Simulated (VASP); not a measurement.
# TaCo3 (Pm-3m) in VASP: relaxation of volume and atoms at fixed shape with r2SCAN

Aim: the relaxation of volume and atoms at fixed shape of TaCo3 with r2SCAN.

Program: VASP 6.6.1. These are calculated values, not measurements. Logs are shortened: lines on timing, memory, paths and dates and some standing lists are left out, and cuts for length are marked.

## Step 1: The cell of the first run

It takes space group Pm-3m (No. 221, cubic). The conventional cell has a = 3.670 Å, b = 3.670 Å, c = 3.670 Å, α = 90.00°, β = 90.00°, γ = 90.00°. Within 3.4 Å of Ta (site symmetry m-3m) lie 12 Co at 2.60 Å. Co (site symmetry 4/mmm) has 4 Ta at 2.60 Å and 8 Co at 2.60 Å within 3.4 Å.

## Step 2: Relaxation of volume and atoms at fixed shape, r2SCAN, collinear spin, ferromagnetic start

Input file POSCAR:

```
TaCo3
1.0
    3.6700000000      0.0000000000      0.0000000000
    0.0000000000      3.6700000000      0.0000000000
    0.0000000000      0.0000000000      3.6700000000
Ta Co
1 3
Direct
    0.0000000000      0.0000000000      0.0000000000
    0.0000000000      0.5000000000      0.5000000000
    0.5000000000      0.0000000000      0.5000000000
    0.5000000000      0.5000000000      0.0000000000
```

Input file INCAR.step1:

```
SYSTEM = TaCo3
ALGO = Normal
EDIFF = 1E-4
ENCUT = 600
GGA = PE
ISMEAR = -1
ISPIN = 2
LASPH = .True.
LCHARG = .False.
LMAXMIX = 4
LREAL = .False.
LWAVE = .True.
MAGMOM = 0 2.5 2.5 2.5
NELM = 150
PREC = Accurate
SIGMA = 0.05
```

Input file INCAR.step2:

```
SYSTEM = TaCo3
ALGO = Normal
EDIFF = 1E-6
EDIFFG = -0.02
ENCUT = 600
IBRION = 2
ISIF = 8
ISMEAR = -1
ISPIN = 2
ISTART = 1
LASPH = .True.
LCHARG = .False.
LMAXMIX = 4
LMIXTAU = .True.
LORBIT = 11
LREAL = .False.
LWAVE = .False.
MAGMOM = 0 2.5 2.5 2.5
METAGGA = R2SCAN
NELM = 150
NSW = 80
PREC = Accurate
SIGMA = 0.05
```

Input file KPOINTS:

```
k-points
0
Gamma
  6 6 6
  0 0 0
```

Potentials or basis: VASP PAW PBE potentials, release 64 (Ta_pv, Co).

On the command line:

```
$ cat potpaw_PBE.64/Ta_pv/POTCAR potpaw_PBE.64/Co/POTCAR > POTCAR
$ cp INCAR.step1 INCAR
$ mpirun -np 1 vasp_std > vasp.out
$ cp INCAR.step2 INCAR
$ mpirun -np 1 vasp_std > vasp.out
```

OUTCAR:

```text
SYSTEM = TaCo3
   EDIFF = 1E-6
   EDIFFG = -0.02
   ENCUT = 600
   IBRION = 2
   ISIF = 8
   ISMEAR = -1
   ISPIN = 2
   ISTART = 1
   LASPH = .True.
   LORBIT = 11
   LREAL = .False.
   METAGGA = R2SCAN
   NELM = 150
   NSW = 80
   PREC = Accurate

 ion  position               nearest neighbor table
   1  0.000  0.000  0.000-   2 2.60   3 2.60   4 2.60   2 2.60   3 2.60   2 2.60   4 2.60   2 2.60
                             3 2.60   4 2.60   3 2.60   4 2.60
   2  0.000  0.500  0.500-   1 2.60   3 2.60   4 2.60   1 2.60   4 2.60   1 2.60   3 2.60   1 2.60
                             3 2.60   4 2.60   4 2.60   3 2.60
   3  0.500  0.000  0.500-   1 2.60   2 2.60   4 2.60   1 2.60   4 2.60   2 2.60   4 2.60   4 2.60
                             1 2.60   2 2.60   1 2.60   2 2.60
   4  0.500  0.500  0.000-   1 2.60   2 2.60   3 2.60   2 2.60   3 2.60   1 2.60   3 2.60   3 2.60
                             1 2.60   2 2.60   2 2.60   1 2.60

  LATTYP: Found a simple cubic cell.
 ALAT       =     3.6700000000

  Lattice vectors:

 A1 = (   3.6700000000,   0.0000000000,   0.0000000000)
 A2 = (   0.0000000000,   3.6700000000,   0.0000000000)
 A3 = (   0.0000000000,   0.0000000000,   3.6700000000)

Analysis of symmetry for initial positions (statically):
=====================================================================
 Subroutine PRICEL returns:
 Original cell was already a primitive cell.

 Routine SETGRP: Setting up the symmetry group for a
 simple cubic supercell.

 Subroutine GETGRP returns: Found 48 space group operations
 (whereof 48 operations were pure point group operations)
 out of a pool of 48 trial point group operations.

The static configuration has the point symmetry O_h .

Analysis of symmetry for dynamics (positions and initial velocities):
=====================================================================
 Subroutine PRICEL returns:
 Original cell was already a primitive cell.

 Routine SETGRP: Setting up the symmetry group for a
 simple cubic supercell.

 Subroutine GETGRP returns: Found 48 space group operations
 (whereof 48 operations were pure point group operations)
 out of a pool of 48 trial point group operations.

The dynamic configuration has the point symmetry O_h .

Analysis of structural, dynamic, and magnetic symmetry:
=====================================================================
 Subroutine PRICEL returns:
 Original cell was already a primitive cell.

 Routine SETGRP: Setting up the symmetry group for a
 simple cubic supercell.
[... 127 lines left out ...]
  Thomas-Fermi vector in A             =   2.611293
   LORBIT       =     11    0 simple, 1 ext, 2 COOP (PROOUT), +10 PAW based schemes
   METAGGA = R2SCAN    functional components
   LHFCALC =     F    Hartree Fock is set to
   AEXX    =    0.0000 exact exchange contribution
   IVDW    =     0    specifies the selected vdW correction
   LEPSILON=     F    determine dielectric tensor
   LRPA    =     F    only Hartree local field effects (RPA)
 conjugate gradient relaxation of ions
 spin polarized calculation
  energy-cutoff  :      600.00
  volume of cell :       49.43
 maximum number of plane-waves:      1671
 NGX is ok and might be reduce to    30
   NGX = 15   NGY = 15   NGZ = 15

--------------------------------------- Ionic step        1  -------------------------------------------

 number of electron      38.0000029 magnetization       0.0013068

 number of electron      38.0000029 magnetization      -0.0004677

 Free energy of the ion-electron system (eV)
  ---------------------------------------------------
  ext. energy  EPLUGINS =         0.00000000
  ---------------------------------------------------
  free energy    TOTEN  =       -88.40294789 eV

  energy without entropy =      -88.37713696  energy(sigma->0) =      -88.39004242

------------------------ aborting loop because EDIFF is reached ----------------------------------------

  FORCE on cell =-STRESS in cart. coord.  units (eV):
  Direction    XX          YY          ZZ          XY          YZ          ZX
  --------------------------------------------------------------------------------------
  -------------------------------------------------------------------------------------
  Total       -4.1052494     -4.1052494     -4.1052494     -0.0000000      0.0000000     -0.0000000
  in kB     -133.0613521   -133.0613521   -133.0613521     -0.0000000      0.0000000     -0.0000000
  external PRESSURE =    -133.0613521 kB  Pullay stress =       0.0000000 kB
[... 25 lines left out ...]
--------------------------------------- Ionic step        2  -------------------------------------------

 number of electron      38.0000005 magnetization      -0.0003961

 E-fermi :  10.6820     XC(G=0): -15.4805

 val. band max:       10.6810722097   @ k =   0.1667   0.1667   0.1667
 cond. band min:      10.7148619452   @ k =   0.5000   0.3333   0.1667
 fundamental gap:      0.0337897355
 Fermi energy:        10.6819982378

 spin component 1

 k-point     1 :       0.0000    0.0000    0.0000
  band No.  band energies     occupation
      1     -24.6748      1.00000
      2     -24.6748      1.00000
      3     -24.6748      1.00000
      4       0.7643      1.00000
      5       4.3665      1.00000
      6       4.3665      1.00000
[... 1269 lines left out ...]
 number of electron      38.0000006 magnetization      -0.0067085

 number of electron      38.0000006 magnetization       0.0003923

 Free energy of the ion-electron system (eV)
  ---------------------------------------------------
  ext. energy  EPLUGINS =         0.00000000
  ---------------------------------------------------
  free energy    TOTEN  =       -88.52073974 eV

  energy without entropy =      -88.49618165  energy(sigma->0) =      -88.50846069

 E-fermi :   9.3267     XC(G=0): -14.8225

 val. band max:        9.2980224634   @ k =   0.1667   0.0000   0.0000
 cond. band min:       9.3634087278   @ k =   0.5000   0.3333   0.1667
 fundamental gap:      0.0653862643
 Fermi energy:         9.3266750618

 spin component 1

 k-point     1 :       0.0000    0.0000    0.0000
  band No.  band energies     occupation
      1     -26.1926      1.00000
      2     -26.1926      1.00000
      3     -26.1926      1.00000
      4      -0.0465      1.00000
      5       3.7846      1.00000
      6       3.7846      1.00000
[... 1223 lines left out ...]
  FREE ENERGIE OF THE ION-ELECTRON SYSTEM (eV)
  ---------------------------------------------------
  free  energy   TOTEN  =       -88.5207397402 eV

  energy  without entropy=      -88.4961816491  energy(sigma->0) =      -88.50846069

 reached required accuracy - stopping structural energy minimisation

 total charge

# of ion       s       p       d       tot
------------------------------------------
    1        0.431   6.236   2.340   9.006
    2        0.538   0.596   7.373   8.506
    3        0.538   0.596   7.373   8.506
    4        0.538   0.596   7.373   8.506
--------------------------------------------------
tot          2.044   8.023  24.458  34.525

 magnetization (x)

# of ion       s       p       d       tot
------------------------------------------
    1        0.000  -0.000   0.000   0.000
    2       -0.000   0.000   0.000   0.000
    3       -0.000   0.000   0.000   0.000
    4       -0.000   0.000   0.000   0.000
--------------------------------------------------
tot         -0.000   0.000   0.000   0.000
```

OUTCAR.step1:

```text
SYSTEM = TaCo3
   EDIFF = 1E-4
   ENCUT = 600
   GGA = PE
   ISMEAR = -1
   ISPIN = 2
[... 1445 lines left out ...]
      0.00000      1.83500      1.83500         0.000000      0.000000      0.000000
      1.83500      0.00000      1.83500         0.000000      0.000000      0.000000
      1.83500      1.83500      0.00000         0.000000      0.000000      0.000000
 -----------------------------------------------------------------------------------
    total drift:                                0.000000      0.000000     -0.000000

  FREE ENERGIE OF THE ION-ELECTRON SYSTEM (eV)
  ---------------------------------------------------
  free  energy   TOTEN  =       -33.8575169370 eV

  energy  without entropy=      -33.8210806267  energy(sigma->0) =      -33.83929878
```

OSZICAR.step1:

```text
N       E                     dE             d eps       ncg     rms          rms(c)
DAV:   1     0.305538764719E+03    0.30554E+03   -0.19394E+04  2160   0.197E+03
DAV:   2    -0.173835163451E+02   -0.32292E+03   -0.31153E+03  2169   0.410E+02
DAV:   3    -0.361849233710E+02   -0.18801E+02   -0.17513E+02  2374   0.117E+02
DAV:   4    -0.369156205180E+02   -0.73070E+00   -0.71779E+00  2372   0.216E+01
DAV:   5    -0.369373559128E+02   -0.21735E-01   -0.21720E-01  2652   0.344E+00    0.273E+01
DAV:   6    -0.435816515240E+02   -0.66443E+01   -0.55833E+01  2566   0.111E+02    0.266E+01
DAV:   7    -0.341137234363E+02    0.94679E+01   -0.43085E+01  2681   0.693E+01    0.791E+00
DAV:   8    -0.339104933164E+02    0.20323E+00   -0.15059E+00  2391   0.106E+01    0.292E+00
DAV:   9    -0.338606248656E+02    0.49868E-01   -0.13754E-01  2695   0.408E+00    0.119E+00
DAV:  10    -0.338563309425E+02    0.42939E-02   -0.12545E-02  2813   0.885E-01    0.726E-01
DAV:  11    -0.338565598555E+02   -0.22891E-03   -0.42344E-03  2968   0.746E-01    0.284E-01
DAV:  12    -0.338575626839E+02   -0.10028E-02   -0.12740E-03  2562   0.384E-01    0.277E-01
DAV:  13    -0.338575169370E+02    0.45747E-04   -0.13289E-04  1455   0.945E-02
   1 F= -.33857517E+02 E0= -.33839299E+02  d E =-.364363E-01  mag=     0.5884
```

It took 7.4 min on 1 thread of Intel Xeon 6975P-C (Granite Rapids), shared host; peak memory 0.25 GiB.

Results:

```
Free energy                                           : -88.5207 eV
Relaxed volume                                        : 11.69 Å³/atom
Relaxed cell                                          : a = 3.603 Å, b = 3.603 Å, c = 3.603 Å, α = 90.00°, β = 90.00°, γ = 90.00°
Space group after relaxing (to 0.1 Å)                 : Pm-3m (No. 221)
Energy gained by relaxing                             : 29.4 meV/atom
Ionic steps                                           : 4
Pressure after relaxing                               : -0.1 GPa
Band gap on the k mesh                                : zero (filled and empty bands overlap)
Net moment                                            : 0.00 μB per cell
Valence electrons inside the program's atomic spheres : Ta 9.01; Co 8.51
```

The path:
| step | energy change (eV) | largest force (eV/Å) | pressure (GPa) | volume (Å³) |
| --- | --- | --- | --- | --- |
| 1 | 0.0000 | 0.0000 | -13.31 | 49.43 |
| 2 | 0.2776 | 0.0000 | 31.98 | 42.45 |
| 3 | -0.1177 | 0.0000 | -0.38 | 46.83 |
| 4 | -0.1178 | 0.0000 | -0.07 | 46.77 |

Final structure:
```xyz
4
Lattice="3.6029 0.0000 0.0000 0.0000 3.6029 0.0000 0.0000 0.0000 3.6029" Properties=species:S:1:pos:R:3 pbc="T T T"
Ta    0.0000    0.0000    0.0000
Co    0.0000    1.8015    1.8015
Co    1.8015    0.0000    1.8015
Co    1.8015    1.8015    0.0000
```

Levels at points of the mesh, in eV from the Fermi level:
Spin up:
| k point | band 17 | band 18 | band 19 | band 20 | band 21 | band 22 |
| --- | --- | --- | --- | --- | --- | --- |
| (0.00, 0.00, 0.00) | 0.60 | 0.60 | 0.60 | 2.73 | 2.73 | 3.13 |
| (0.50, 0.00, 0.00) | -0.87 | -0.86 | -0.25 | 0.60 | 0.90 | 0.90 |
| (0.50, 0.50, 0.00) | -1.14 | -1.14 | -0.89 | -0.44 | 1.69 | 1.69 |
| (0.50, 0.50, 0.50) | 0.33 | 0.33 | 0.33 | 0.59 | 0.59 | 0.59 |
Spin down:
```csv
k point,band 16,band 17,band 18,band 19,band 20,band 21,band 22,band 23
"(0.00, 0.00, 0.00)",0.21,0.60,0.60,0.60,2.73,2.73,3.13,3.13
"(0.50, 0.00, 0.00)",-0.87,-0.87,-0.86,-0.25,0.60,0.90,0.90,1.88
"(0.50, 0.50, 0.00)",-1.16,-1.14,-1.14,-0.89,-0.44,1.69,1.69,2.02
"(0.50, 0.50, 0.50)",-0.36,0.33,0.33,0.33,0.59,0.59,0.59,2.19
```

Caveat: the moments typed at the start vanished in this run; the PAW data sets were made with another functional, which shifts forces and pressure a little; spin-orbit coupling is left out, which moves the levels of the heavy elements.

The gap in the log of VASP goes by the Fermi energy; the results here count the filled bands.